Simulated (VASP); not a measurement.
# YAl2 (Fd-3m) in VASP: notebook

One crystal, YAl2, is run at these levels: PBE+D3(BJ); tasks: single point, relaxation of cell and atoms.

Program: VASP 6.6.1. These are calculated values, not measurements. Logs are shortened: lines on timing, memory, paths and dates and some standing lists are left out, and cuts for length are marked.

### Step 1. The structure

Symmetry: Fd-3m, No. 227, cubic system. The conventional cell has a = 7.781 Å, b = 7.781 Å, c = 7.781 Å, α = 90.00°, β = 90.00°, γ = 90.00°. Y (site symmetry -43m) is surrounded by 12 Al at 3.23 Å and 4 Y at 3.37 Å. Al (site symmetry -3m) is surrounded by 6 Al at 2.75 Å.

The cell comes from a database or a generator and needn't be the stable form of this composition.

### Step 2. Single point, PBE+D3(BJ)

Input file INCAR:

```
  ALGO = Normal
  EDIFF = 1E-7
  ENCUT = 520
  GGA = PE
  ISIF = 2
  ISMEAR = 0
  IVDW = 12
  LASPH = T
  LCHARG = T
  LELF = T
  LREAL = F
  LVHAR = T
  LWAVE = F
  NBANDS = 26
  NELM = 80
  PREC = Accurate
  SIGMA = 0.1
```

Input file KPOINTS:

```
k-points
0
Gamma
  8 8 8
```

Input file POSCAR:

```
YAl2
1.0
    0.0000000000      3.8907018043      3.8907018043
    3.8907018043      0.0000000000      3.8907018043
    3.8907018043      3.8907018043      0.0000000000
Y Al
2 4
Direct
    0.7500000000      0.7500000000      0.7500000000
    0.5000000000      0.5000000000      0.5000000000
    0.1250000000      0.6250000000      0.1250000000
    0.1250000000      0.1250000000      0.6250000000
    0.6250000000      0.1250000000      0.1250000000
    0.1250000000      0.1250000000      0.1250000000
```

Potentials or basis: VASP PAW PBE potentials, release 64 (Y_sv, Al).

On the command line:

```bash
> cat potpaw_PBE.64/Y_sv/POTCAR potpaw_PBE.64/Al/POTCAR > POTCAR
> mpirun -np 1 vasp_std > vasp.out
```

OUTCAR:

```text
EDIFF = 1E-7
   ENCUT = 520
   GGA = PE
   ISIF = 2
   ISMEAR = 0
   IVDW = 12
   LASPH = T
   LREAL = F
   NELM = 80
   PREC = Accurate
 IVDW          = 12

 ion  position               nearest neighbor table
   1  0.750  0.750  0.750-   3 3.23   5 3.23   4 3.23   6 3.23   6 3.23   6 3.23   4 3.23   5 3.23
                             5 3.23   3 3.23   4 3.23   3 3.23   2 3.37   2 3.37   2 3.37   2 3.37
   2  0.500  0.500  0.500-   3 3.23   5 3.23   6 3.23   6 3.23   4 3.23   6 3.23   3 3.23   5 3.23
                             3 3.23   4 3.23   5 3.23   4 3.23   1 3.37   1 3.37   1 3.37   1 3.37
   3  0.125  0.625  0.125-   6 2.75   4 2.75   4 2.75   5 2.75   6 2.75   5 2.75   1 3.23   2 3.23
                             2 3.23   1 3.23   2 3.23   1 3.23
   4  0.125  0.125  0.625-   6 2.75   3 2.75   5 2.75   6 2.75   3 2.75   5 2.75   1 3.23   2 3.23
                             2 3.23   1 3.23   2 3.23   1 3.23
   5  0.625  0.125  0.125-   6 2.75   4 2.75   3 2.75   3 2.75   4 2.75   6 2.75   1 3.23   2 3.23
                             1 3.23   2 3.23   1 3.23   2 3.23
   6  0.125  0.125  0.125-   3 2.75   4 2.75   5 2.75   4 2.75   3 2.75   5 2.75   2 3.23   1 3.23
                             2 3.23   1 3.23   2 3.23   1 3.23

  LATTYP: Found a face centered cubic cell.
 ALAT       =     7.7814036086

  Lattice vectors:

 A1 = (   0.0000000000,   3.8907018043,   3.8907018043)
 A2 = (   3.8907018043,   0.0000000000,   3.8907018043)
 A3 = (   3.8907018043,   3.8907018043,   0.0000000000)

Analysis of symmetry for initial positions (statically):
=====================================================================
 Subroutine PRICEL returns:
 Original cell was already a primitive cell.

 Routine SETGRP: Setting up the symmetry group for a
 face centered cubic supercell.

 Subroutine GETGRP returns: Found 48 space group operations
 (whereof 24 operations were pure point group operations)
 out of a pool of 48 trial point group operations.

The static configuration has the point symmetry T_d .
 The point group associated with its full space group is O_h .

Analysis of symmetry for dynamics (positions and initial velocities):
=====================================================================
 Subroutine PRICEL returns:
 Original cell was already a primitive cell.

 Routine SETGRP: Setting up the symmetry group for a
 face centered cubic supercell.

 Subroutine GETGRP returns: Found 48 space group operations
 (whereof 24 operations were pure point group operations)
 out of a pool of 48 trial point group operations.

The dynamic configuration has the point symmetry T_d .
 The point group associated with its full space group is O_h .

 Subroutine INISYM returns: Found 48 space group operations
 (whereof 24 operations are pure point group operations),
 and found     1 'primitive' translations

----------------------------------------------------------------------------------------

                                     Primitive cell

  volume of cell :     117.7915

  direct lattice vectors                    reciprocal lattice vectors
     0.000000000  3.890701804  3.890701804    -0.128511519  0.128511519  0.128511519
     3.890701804  0.000000000  3.890701804     0.128511519 -0.128511519  0.128511519
     3.890701804  3.890701804  0.000000000     0.128511519  0.128511519 -0.128511519

  length of vectors
     5.502283259  5.502283259  5.502283259     0.222588481  0.222588481  0.222588481

  position of ions in fractional coordinates (direct lattice)
     0.750000000  0.750000000  0.750000000
     0.500000000  0.500000000  0.500000000
     0.125000000  0.625000000  0.125000000
     0.125000000  0.125000000  0.625000000
     0.625000000  0.125000000  0.125000000
     0.125000000  0.125000000  0.125000000

  ion indices of the primitive-cell ions
   primitive index   ion index
                 1           1
                 2           2
                 3           3
                 4           4
                 5           5
                 6           6

----------------------------------------------------------------------------------------

 KPOINTS: k-points

Automatic generation of k-mesh.
 Grid dimensions read from file:
 generate k-points for:    8    8    8

 Generating k-lattice:

  Cartesian coordinates                     Fractional coordinates (reciprocal lattice)
    -0.016063940  0.016063940  0.016063940     0.125000000  0.000000000  0.000000000
     0.016063940 -0.016063940  0.016063940     0.000000000  0.125000000  0.000000000
     0.016063940  0.016063940 -0.016063940     0.000000000  0.000000000  0.125000000

  Length of vectors
     0.027823560  0.027823560  0.027823560

  Shift w.r.t. Gamma in fractional coordinates (k-lattice)
     0.000000000  0.000000000  0.000000000

 Subroutine IBZKPT returns following result:
 ===========================================

 Found     29 irreducible k-points:

 Following reciprocal coordinates:
            Coordinates               Weight
  0.000000  0.000000  0.000000      1.000000
  0.125000  0.000000  0.000000      8.000000
  0.250000  0.000000  0.000000      8.000000
  0.375000  0.000000  0.000000      8.000000
  0.500000  0.000000  0.000000      4.000000
  0.125000  0.125000  0.000000      6.000000
[... 16 lines left out ...]
  0.500000  0.250000  0.125000     48.000000
 -0.375000  0.250000  0.125000     24.000000
 [... further k-points ...]
   k-points           NKPTS =     29   k-points in BZ     NKDIM =     29   number of bands    NBANDS=     26
   number of dos      NEDOS =    301   number of ions     NIONS =      6
   total plane-waves  NPLWV =  74088
   dimension x,y,z NGX =    42 NGY =   42 NGZ =   42
   dimension x,y,z NGXF=    84 NGYF=   84 NGZF=   84
   ions per type =               2   4
   NGX,Y,Z   is equivalent  to a cutoff of  12.69, 12.69, 12.69 a.u.
   NGXF,Y,Z  is equivalent  to a cutoff of  25.38, 25.38, 25.38 a.u.
 SYSTEM =  unknown system
   PREC   = accura    normal or accurate (medium, high low for compatibility)
   ISTART =      0    job   : 0-new  1-cont  2-samecut
   ICHARG =      2    charge: 1-file 2-atom 10-const
   ISPIN  =      1    spin polarized calculation?
   LNONCOLLINEAR =      F non collinear calculations
   LSORBIT =      F    spin-orbit coupling
   LASPH  =      T    aspherical Exc in radial PAW
   ENCUT  =  520.0 eV  38.22 Ry    6.18 a.u.  10.23 10.23 10.23*2*pi/ulx,y,z
   NELM   =     80;   NELMIN=  2; NELMDL= -5     # of ELM steps
   EDIFF  = 0.1E-06   stopping-criterion for ELM
   LREAL  =      F    real-space projection
   EDIFFG = 0.1E-05   stopping-criterion for IOM
   NSW    =      0    number of steps for IOM
   IBRION =     -1    ionic relax: 0-MD 1-quasi-New 2-CG
   NFREE  =      0    steps in history (QN), initial steepest desc. (CG)
   ISIF   =      2    stress and relaxation
   ISYM   =      2    0-nonsym 1-usesym 2-fastsym
   POTIM  = 0.5000    time-step for ionic-motion
   TEBEG  =    0.0;   TEEND  =   0.0 temperature during run
   PSTRESS=    0.0 pullay stress
   NELECT =      34.0000    total number of electrons
   NUPDOWN=      -1.0000    fix difference up-down
   EMIN   =  10.00;   EMAX   =-10.00  energy-range for DOS
   EFERMI =   0.00;   METHOD = LEGACY
   ISMEAR =     0;   SIGMA  =   0.10  broadening in eV -4-tet -1-fermi 0-gaus
   EFERMI_NEDOS =   21; number of points for ismear=-14 and -15
   IALGO  =     38    algorithm
   IMIX   =      4    mixing-type and parameters
     AMIX     =   0.40;   BMIX     =  1.00
     AMIX_MAG =   1.60;   BMIX_MAG =  1.00
  volume/ion in A,a.u.               =      19.63       132.48
  Fermi-wavevector in a.u.,A,eV,Ry     =   1.081923  2.044539 15.926413  1.170558
  Thomas-Fermi vector in A             =   2.217952
   LORBIT       =      0    0 simple, 1 ext, 2 COOP (PROOUT), +10 PAW based schemes
   GGA     = PE    functional components
   LHFCALC =     F    Hartree Fock is set to
   AEXX    =    0.0000 exact exchange contribution
   IVDW    =    12    specifies the selected vdW correction
   LEPSILON=     F    determine dielectric tensor
   LRPA    =     F    only Hartree local field effects (RPA)
 non-spin polarized calculation
 Gauss-broadening in eV      SIGMA  =   0.10
  energy-cutoff  :      520.00
  volume of cell :      117.79
 maximum number of plane-waves:      3218
 NGX is ok and might be reduce to    42
   NGX = 21   NGY = 21   NGZ = 21

 number of electron      33.9999999 magnetization

 Free energy of the ion-electron system (eV)
  ---------------------------------------------------
  ext. energy  EPLUGINS =         0.00000000
  ---------------------------------------------------
  free energy    TOTEN  =       -31.03559591 eV

  energy without entropy =      -31.01217197  energy(sigma->0) =      -31.02388394

 E-fermi :   6.1266     XC(G=0): -10.2820

 val. band max:        6.1231617572   @ k =   0.5000   0.2500   0.0000
 cond. band min:       6.2004288261   @ k =   0.5000   0.5000   0.0000
 fundamental gap:      0.0772670689
 Fermi energy:         6.1266086117

 k-point     1 :       0.0000    0.0000    0.0000
  band No.  band energies     occupation
      1     -36.0732      2.00000
      2     -35.9779      2.00000
      3     -16.2309      2.00000
      4     -16.2309      2.00000
      5     -16.2309      2.00000
      6     -15.9605      2.00000
[... 18 lines left out ...]
     25      10.6046      0.00000
     26      10.6046      0.00000

 k-point     2 :       0.1250    0.0000    0.0000
  band No.  band energies     occupation
      1     -36.0705      2.00000
      2     -35.9806      2.00000
      3     -16.2367      2.00000
      4     -16.2367      2.00000
      5     -16.2324      2.00000
      6     -15.9613      2.00000
[... 18 lines left out ...]
     25      10.3963      0.00000
[... 608 lines left out ...]
     25       9.9517      0.00000
     26      10.6882      0.00000

 k-point    24 :      -0.3750    0.2500    0.1250
  band No.  band energies     occupation
      1     -36.0424      2.00000
      2     -36.0087      2.00000
      3     -16.3047      2.00000
      4     -16.2814      2.00000
      5     -16.1812      2.00000
      6     -16.0198      2.00000
[... 18 lines left out ...]
     25      10.2058      0.00000
     26      10.4941      0.00000

 [... further k-points ...]

------------------------ aborting loop because EDIFF is reached ----------------------------------------

 Edisp (eV)   -2.20509

 E8    (eV) :    -1.0634

  FORCE on cell =-STRESS in cart. coord.  units (eV):
  Direction    XX          YY          ZZ          XY          YZ          ZX
  --------------------------------------------------------------------------------------
  -------------------------------------------------------------------------------------
  Total      -0.05577    -0.05577    -0.05577    -0.00000     0.00000     0.00000
  in kB      -0.75858    -0.75858    -0.75858    -0.00000     0.00000     0.00000
  external pressure =       -0.76 kB  Pullay stress =        0.00 kB

 VOLUME and BASIS-vectors are now :
 -----------------------------------------------------------------------------
  energy-cutoff  :      520.00
  volume of cell :      117.79
      direct lattice vectors                 reciprocal lattice vectors
     0.000000000  3.890701804  3.890701804    -0.128511519  0.128511519  0.128511519
     3.890701804  0.000000000  3.890701804     0.128511519 -0.128511519  0.128511519
     3.890701804  3.890701804  0.000000000     0.128511519  0.128511519 -0.128511519

 POSITION                                       TOTAL-FORCE (eV/Angst)
 -----------------------------------------------------------------------------------
      5.83605      5.83605      5.83605        -0.000000     -0.000000     -0.000000
      3.89070      3.89070      3.89070         0.000000      0.000000      0.000000
      2.91803      0.97268      2.91803         0.000000      0.000000     -0.000000
      2.91803      2.91803      0.97268         0.000000      0.000000     -0.000000
      0.97268      2.91803      2.91803         0.000000      0.000000     -0.000000
      0.97268      0.97268      0.97268         0.000000      0.000000     -0.000000
 -----------------------------------------------------------------------------------
    total drift:                               -0.000000     -0.000000      0.000000

  FREE ENERGIE OF THE ION-ELECTRON SYSTEM (eV)
  ---------------------------------------------------
  free  energy   TOTEN  =       -33.2406906845 eV

  energy  without entropy=      -33.2172667437  energy(sigma->0) =      -33.22897871
```

Wall time 2.4 min (1 thread of AMD EPYC 7R43 (Zen 3), shared host); peak memory 0.27 GiB.

Results:

* Free energy: -33.2407 eV
* Pressure: -0.1 GPa
* Band gap on the k mesh: none (metal or under the smearing width)
* Dispersion energy per atom: -0.368 eV

Caveat: pairwise dispersion overbinds metals, which lowers pressure and volume.

(Continued in part 2 of 2.)
